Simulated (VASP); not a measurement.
# TaSnO3 (Pm-3m) in VASP: notebook

The runs below take TaSnO3 through single point, with r2SCAN.

Program: VASP 6.6.1. These are calculated values, not measurements. Logs are shortened: lines on timing, memory, paths and dates and some standing lists are left out, and cuts for length are marked.

### 1 The cell of the first run

Symmetry: Pm-3m, No. 221, cubic system. Conventional cell: a = 3.801 Å, b = 3.801 Å, c = 3.801 Å, α = 90.00°, β = 90.00°, γ = 90.00°. Within 2.5 Å of Ta (site symmetry m-3m) lie 6 O at 1.90 Å. Within 3.5 Å of Sn (site symmetry m-3m) lie 12 O at 2.69 Å and 8 Ta at 3.29 Å. O (site symmetry 4/mmm) has 2 Ta at 1.90 Å within 2.5 Å.

### 2 Single point, r2SCAN

POSCAR

```
TaSnO3
1.0
    3.8007941018      0.0000000000      0.0000000000
    0.0000000000      3.8007941018      0.0000000000
    0.0000000000      0.0000000000      3.8007941018
Ta Sn O
1 1 3
Direct
    0.5000000000      0.5000000000      0.5000000000
    0.0000000000      0.0000000000      0.0000000000
    0.0000000000      0.5000000000      0.5000000000
    0.5000000000      0.0000000000      0.5000000000
    0.5000000000      0.5000000000      0.0000000000
```

INCAR.step1

```
ALGO = Normal
EDIFF = 1E-4
ENCUT = 520
GGA = PE
ISMEAR = 1
LASPH = True
LCHARG = False
LREAL = False
LWAVE = True
NBANDS = 30
NELM = 60
PREC = Accurate
SIGMA = 0.1
```

INCAR.step2

```
ALGO = Normal
EDIFF = 1E-6
ENCUT = 520
ISIF = 2
ISMEAR = 1
ISTART = 1
LASPH = True
LCHARG = False
LMIXTAU = True
LREAL = False
LWAVE = False
METAGGA = R2SCAN
NBANDS = 30
NELM = 60
PREC = Accurate
SIGMA = 0.1
```

KPOINTS

```
k-points
0
Gamma
  6 6 6
```

Potentials or basis: VASP PAW PBE potentials, release 64 (Ta_pv, Sn_d, O).

Started as:

```sh
> cat potpaw_PBE.64/Ta_pv/POTCAR potpaw_PBE.64/Sn_d/POTCAR potpaw_PBE.64/O/POTCAR > POTCAR
> cp INCAR.step1 INCAR
> mpirun -np 1 vasp_std > vasp.out
> cp INCAR.step2 INCAR
> mpirun -np 1 vasp_std > vasp.out
```

OUTCAR:

```text
EDIFF = 1E-6
   ENCUT = 520
   ISIF = 2
   ISMEAR = 1
   ISTART = 1
   LASPH = True
   LREAL = False
   METAGGA = R2SCAN
   NELM = 60
   PREC = Accurate

 ion  position               nearest neighbor table
   1  0.500  0.500  0.500-   3 1.90   4 1.90   5 1.90   5 1.90   4 1.90   3 1.90   2 3.29   2 3.29
                             2 3.29   2 3.29   2 3.29   2 3.29   2 3.29   2 3.29
   2  0.000  0.000  0.000-   3 2.69   4 2.69   5 2.69   3 2.69   4 2.69   3 2.69   5 2.69   3 2.69
                             4 2.69   5 2.69   4 2.69   5 2.69   1 3.29   1 3.29   1 3.29   1 3.29
   3  0.000  0.500  0.500-   1 1.90   1 1.90   2 2.69   2 2.69   2 2.69   2 2.69
   4  0.500  0.000  0.500-   1 1.90   1 1.90   2 2.69   2 2.69   2 2.69   2 2.69
   5  0.500  0.500  0.000-   1 1.90   1 1.90   2 2.69   2 2.69   2 2.69   2 2.69

  LATTYP: Found a simple cubic cell.
 ALAT       =     3.8007941018

  Lattice vectors:

 A1 = (   3.8007941018,   0.0000000000,   0.0000000000)
 A2 = (   0.0000000000,   3.8007941018,   0.0000000000)
 A3 = (   0.0000000000,   0.0000000000,   3.8007941018)

Analysis of symmetry for initial positions (statically):
=====================================================================
 Subroutine PRICEL returns:
 Original cell was already a primitive cell.

 Routine SETGRP: Setting up the symmetry group for a
 simple cubic supercell.

 Subroutine GETGRP returns: Found 48 space group operations
 (whereof 48 operations were pure point group operations)
 out of a pool of 48 trial point group operations.

The static configuration has the point symmetry O_h .

Analysis of symmetry for dynamics (positions and initial velocities):
=====================================================================
 Subroutine PRICEL returns:
 Original cell was already a primitive cell.

 Routine SETGRP: Setting up the symmetry group for a
 simple cubic supercell.

 Subroutine GETGRP returns: Found 48 space group operations
 (whereof 48 operations were pure point group operations)
 out of a pool of 48 trial point group operations.

The dynamic configuration has the point symmetry O_h .

 Subroutine INISYM returns: Found 48 space group operations
 (whereof 48 operations are pure point group operations),
 and found     1 'primitive' translations

----------------------------------------------------------------------------------------

                                     Primitive cell

  volume of cell :      54.9064

  direct lattice vectors                    reciprocal lattice vectors
     3.800794102  0.000000000  0.000000000     0.263102913  0.000000000  0.000000000
     0.000000000  3.800794102  0.000000000     0.000000000  0.263102913  0.000000000
     0.000000000  0.000000000  3.800794102     0.000000000  0.000000000  0.263102913

  length of vectors
     3.800794102  3.800794102  3.800794102     0.263102913  0.263102913  0.263102913

  position of ions in fractional coordinates (direct lattice)
     0.500000000  0.500000000  0.500000000
     0.000000000  0.000000000  0.000000000
     0.000000000  0.500000000  0.500000000
     0.500000000  0.000000000  0.500000000
     0.500000000  0.500000000  0.000000000

  ion indices of the primitive-cell ions
   primitive index   ion index
                 1           1
                 2           2
                 3           3
                 4           4
                 5           5

----------------------------------------------------------------------------------------

 KPOINTS: k-points

Automatic generation of k-mesh.
 Grid dimensions read from file:
 generate k-points for:    6    6    6

 Generating k-lattice:

  Cartesian coordinates                     Fractional coordinates (reciprocal lattice)
     0.043850486  0.000000000  0.000000000     0.166666667  0.000000000  0.000000000
     0.000000000  0.043850486  0.000000000     0.000000000  0.166666667  0.000000000
     0.000000000  0.000000000  0.043850486     0.000000000  0.000000000  0.166666667

  Length of vectors
     0.043850486  0.043850486  0.043850486

  Shift w.r.t. Gamma in fractional coordinates (k-lattice)
     0.000000000  0.000000000  0.000000000

 Subroutine IBZKPT returns following result:
 ===========================================

 Found     20 irreducible k-points:

 Following reciprocal coordinates:
            Coordinates               Weight
  0.000000  0.000000  0.000000      1.000000
  0.166667  0.000000  0.000000      6.000000
  0.333333  0.000000  0.000000      6.000000
  0.500000  0.000000  0.000000      3.000000
  0.166667  0.166667  0.000000     12.000000
  0.333333  0.166667  0.000000     24.000000
[... 12 lines left out ...]
  0.500000  0.500000  0.333333      6.000000
  0.500000  0.500000  0.500000      1.000000
   k-points           NKPTS =     20   k-points in BZ     NKDIM =     20   number of bands    NBANDS=     30
   number of dos      NEDOS =    301   number of ions     NIONS =      5
   total plane-waves  NPLWV =  21952
   dimension x,y,z NGX =    28 NGY =   28 NGZ =   28
   dimension x,y,z NGXF=    56 NGYF=   56 NGZF=   56
   ions per type =               1   1   3
   NGX,Y,Z   is equivalent  to a cutoff of  12.25, 12.25, 12.25 a.u.
   NGXF,Y,Z  is equivalent  to a cutoff of  24.49, 24.49, 24.49 a.u.
 SYSTEM =  unknown system
   PREC   = accura    normal or accurate (medium, high low for compatibility)
   ISTART =      1    job   : 0-new  1-cont  2-samecut
   ICHARG =      0    charge: 1-file 2-atom 10-const
   ISPIN  =      1    spin polarized calculation?
   LNONCOLLINEAR =      F non collinear calculations
   LSORBIT =      F    spin-orbit coupling
   LASPH  =      T    aspherical Exc in radial PAW
   ENCUT  =  520.0 eV  38.22 Ry    6.18 a.u.   7.07  7.07  7.07*2*pi/ulx,y,z
   NELM   =     60;   NELMIN=  2; NELMDL=  0     # of ELM steps
   EDIFF  = 0.1E-05   stopping-criterion for ELM
   LREAL  =      F    real-space projection
   EDIFFG = 0.1E-04   stopping-criterion for IOM
   NSW    =      0    number of steps for IOM
   IBRION =     -1    ionic relax: 0-MD 1-quasi-New 2-CG
   NFREE  =      0    steps in history (QN), initial steepest desc. (CG)
   ISIF   =      2    stress and relaxation
   ISYM   =      2    0-nonsym 1-usesym 2-fastsym
   POTIM  = 0.5000    time-step for ionic-motion
   TEBEG  =    0.0;   TEEND  =   0.0 temperature during run
   PSTRESS=    0.0 pullay stress
   NELECT =      43.0000    total number of electrons
   NUPDOWN=      -1.0000    fix difference up-down
   EMIN   =  10.00;   EMAX   =-10.00  energy-range for DOS
   EFERMI =   0.00;   METHOD = LEGACY
   ISMEAR =     1;   SIGMA  =   0.10  broadening in eV -4-tet -1-fermi 0-gaus
   EFERMI_NEDOS =   21; number of points for ismear=-14 and -15
   IALGO  =     38    algorithm
   IMIX   =      4    mixing-type and parameters
     AMIX     =   0.40;   BMIX     =  1.00
     AMIX_MAG =   1.60;   BMIX_MAG =  1.00
  volume/ion in A,a.u.               =      10.98        74.11
  Fermi-wavevector in a.u.,A,eV,Ry     =   1.509003  2.851601 30.981672  2.277089
  Thomas-Fermi vector in A             =   2.619382
   LORBIT       =      0    0 simple, 1 ext, 2 COOP (PROOUT), +10 PAW based schemes
   METAGGA = R2SCAN    functional components
   LHFCALC =     F    Hartree Fock is set to
   AEXX    =    0.0000 exact exchange contribution
   IVDW    =     0    specifies the selected vdW correction
   LEPSILON=     F    determine dielectric tensor
   LRPA    =     F    only Hartree local field effects (RPA)
 non-spin polarized calculation
 Methfessel and Paxton  Order N= 1 SIGMA  =   0.10
  energy-cutoff  :      520.00
  volume of cell :       54.91
 maximum number of plane-waves:      1498
   NGX = 15   NGY = 15   NGZ = 15

 number of electron      42.9999981 magnetization

 Free energy of the ion-electron system (eV)
  ---------------------------------------------------
  ext. energy  EPLUGINS =         0.00000000
  ---------------------------------------------------
  free energy    TOTEN  =       -99.75941853 eV

  energy without entropy =      -99.75466284  energy(sigma->0) =      -99.75783330

 E-fermi :  10.5447     XC(G=0): -13.1802

 val. band max:       10.5352567033   @ k =   0.3333   0.1667   0.0000
 cond. band min:      10.5661897715   @ k =   0.5000   0.1667   0.0000
 fundamental gap:      0.0309330682
 Fermi energy:        10.5446963078

 k-point     1 :       0.0000    0.0000    0.0000
  band No.  band energies     occupation
      1     -27.3306      2.00000
      2     -27.3306      2.00000
      3     -27.3306      2.00000
      4     -13.9089      2.00000
      5     -13.9089      2.00000
      6     -13.7485      2.00000
[... 22 lines left out ...]
     29      15.8167      0.00000
     30      16.6417      0.00000

 k-point     2 :       0.1667    0.0000    0.0000
  band No.  band energies     occupation
      1     -27.3939      2.00000
      2     -27.3285      2.00000
      3     -27.3285      2.00000
      4     -13.8815      2.00000
      5     -13.8731      2.00000
      6     -13.7536      2.00000
[... 22 lines left out ...]
     29      17.0272      0.00000
     30      17.1128      0.00000

 k-point     3 :       0.3333    0.0000    0.0000
  band No.  band energies     occupation
      1     -27.5164      2.00000
      2     -27.3242      2.00000
      3     -27.3241      2.00000
      4     -13.8235      2.00000
      5     -13.8085      2.00000
      6     -13.7635      2.00000
[... 22 lines left out ...]
     29      18.2523      0.00000
     30      18.5689      0.00000

 k-point     4 :       0.5000    0.0000    0.0000
  band No.  band energies     occupation
      1     -27.5758      2.00000
      2     -27.3220      2.00000
      3     -27.3220      2.00000
      4     -13.7925      2.00000
      5     -13.7767      2.00000
      6     -13.7685      2.00000
[... 484 lines left out ...]
     29      19.9090      0.00000
     30      20.7126      0.00000

 k-point    19 :       0.5000    0.5000    0.3333
  band No.  band energies     occupation
      1     -27.5568      2.00000
      2     -27.5568      2.00000
      3     -27.4958      2.00000
      4     -13.8874      2.00000
      5     -13.8385      2.00000
      6     -13.8385      2.00000
[... 22 lines left out ...]
     29      20.0600      0.00000
     30      20.0600      0.00000

 k-point    20 :       0.5000    0.5000    0.5000
  band No.  band energies     occupation
      1     -27.5544      2.00000
      2     -27.5544      2.00000
      3     -27.5544      2.00000
      4     -13.8596      2.00000
      5     -13.8596      2.00000
      6     -13.8596      2.00000
[... 22 lines left out ...]
     29      18.7206      0.00000
     30      18.7206      0.00000

------------------------ aborting loop because EDIFF is reached ----------------------------------------

  FORCE on cell =-STRESS in cart. coord.  units (eV):
  Direction    XX          YY          ZZ          XY          YZ          ZX
  --------------------------------------------------------------------------------------
  -------------------------------------------------------------------------------------
  Total       19.9582836     19.9582836     19.9582836      0.0000000      0.0000000      0.0000000
  in kB      582.3857517    582.3857517    582.3857517      0.0000000      0.0000000      0.0000000
  external PRESSURE =     582.3857517 kB  Pullay stress =       0.0000000 kB

 VOLUME and BASIS-vectors are now :
 -----------------------------------------------------------------------------
  energy-cutoff  :      520.00
  volume of cell :       54.91
      direct lattice vectors                 reciprocal lattice vectors
     3.800794102  0.000000000  0.000000000     0.263102913  0.000000000  0.000000000
     0.000000000  3.800794102  0.000000000     0.000000000  0.263102913  0.000000000
     0.000000000  0.000000000  3.800794102     0.000000000  0.000000000  0.263102913

 POSITION                                       TOTAL-FORCE (eV/Angst)
 -----------------------------------------------------------------------------------
      1.90040      1.90040      1.90040         0.000000      0.000000      0.000000
      0.00000      0.00000      0.00000         0.000000      0.000000      0.000000
      0.00000      1.90040      1.90040         0.000000      0.000000      0.000000
      1.90040      0.00000      1.90040         0.000000      0.000000      0.000000
      1.90040      1.90040      0.00000         0.000000      0.000000      0.000000
 -----------------------------------------------------------------------------------
    total drift:                                0.000000      0.000000      0.000000

  FREE ENERGIE OF THE ION-ELECTRON SYSTEM (eV)
  ---------------------------------------------------
  free  energy   TOTEN  =       -99.7594185289 eV

  energy  without entropy=      -99.7546628391  energy(sigma->0) =      -99.75783330
```

It took 1.7 min on 1 thread of Intel Xeon Platinum 8488C (Sapphire Rapids), shared host; peak memory 0.19 GiB.

Results:

| Property | Result |
| --- | --- |
| Free energy | -99.7594 eV |
| Pressure | 58.2 GPa |
| Band gap on the k mesh | zero (an odd number of electrons rules out a gap without spin polarisation) |

Caveat: the cell stands under pressure; the PAW data sets were made with another functional, which shifts forces and pressure a little; spin-orbit coupling is left out, which moves the levels of the heavy elements; an odd number of electrons without spin polarisation forces a metal; a magnetic or distorted state may lie lower.

### 3 Single point, r2SCAN

This run uses another cell than the first one, of 11.21 Å³/atom.

POSCAR, as its differences from that of step 2:

```diff
@@ -2,5 +2,5 @@
 1.0
-    3.8007941018      0.0000000000      0.0000000000
-    0.0000000000      3.8007941018      0.0000000000
-    0.0000000000      0.0000000000      3.8007941018
+    3.8275611394      0.0000000000      0.0000000000
+    0.0000000000      3.8275611394      0.0000000000
+    0.0000000000      0.0000000000      3.8275611394
 Ta Sn O
```

INCAR.step1

```
  ALGO = Normal
  EDIFF = 1E-4
  ENCUT = 520
  GGA = PE
  ISMEAR = 1
  LASPH = T
  LCHARG = F
  LREAL = F
  LWAVE = T
  NBANDS = 30
  NELM = 60
  PREC = Accurate
  SIGMA = 0.1
```

INCAR.step2

```
  ALGO = Normal
  EDIFF = 1E-6
  ENCUT = 520
  ISIF = 2
  ISMEAR = 1
  ISTART = 1
  LASPH = T
  LCHARG = F
  LMIXTAU = T
  LREAL = F
  LWAVE = F
  METAGGA = R2SCAN
  NBANDS = 30
  NELM = 60
  PREC = Accurate
  SIGMA = 0.1
```

KPOINTS is that of step 2.

Potentials or basis: VASP PAW PBE potentials, release 64 (Ta_pv, Sn_d, O).

Started as:

```sh
> cat potpaw_PBE.64/Ta_pv/POTCAR potpaw_PBE.64/Sn_d/POTCAR potpaw_PBE.64/O/POTCAR > POTCAR
> cp INCAR.step1 INCAR
> mpirun -np 1 vasp_std > vasp.out
> cp INCAR.step2 INCAR
> mpirun -np 1 vasp_std > vasp.out
```

It took 80 s on 1 thread of Intel Xeon Platinum 8488C (Sapphire Rapids), shared host; peak memory 0.19 GiB.

Results (log left out):

| Quantity | Value |
| --- | --- |
| Free energy | -100.1532 eV |
| Pressure | 49.4 GPa |
| Band gap on the k mesh | zero (an odd number of electrons rules out a gap without spin polarisation) |

Levels at points of the mesh, in eV from the Fermi level:
| k point | band 19 | band 20 | band 21 | band 22 | band 23 | band 24 |
| --- | --- | --- | --- | --- | --- | --- |
| (0.00, 0.00, 0.00) | -5.21 | -5.21 | -5.21 | -0.91 | -0.91 | -0.91 |
| (0.50, 0.00, 0.00) | -5.29 | -5.29 | -2.98 | -0.81 | -0.80 | 1.92 |
| (0.50, 0.50, 0.00) | -5.79 | -4.76 | -4.24 | 1.22 | 1.66 | 1.66 |
| (0.50, 0.50, 0.50) | -4.78 | -4.78 | -4.78 | 2.92 | 2.92 | 2.92 |

Caveat: the cell stands under pressure; the PAW data sets were made with another functional, which shifts forces and pressure a little; spin-orbit coupling is left out, which moves the levels of the heavy elements; an odd number of electrons without spin polarisation forces a metal; a magnetic or distorted state may lie lower.
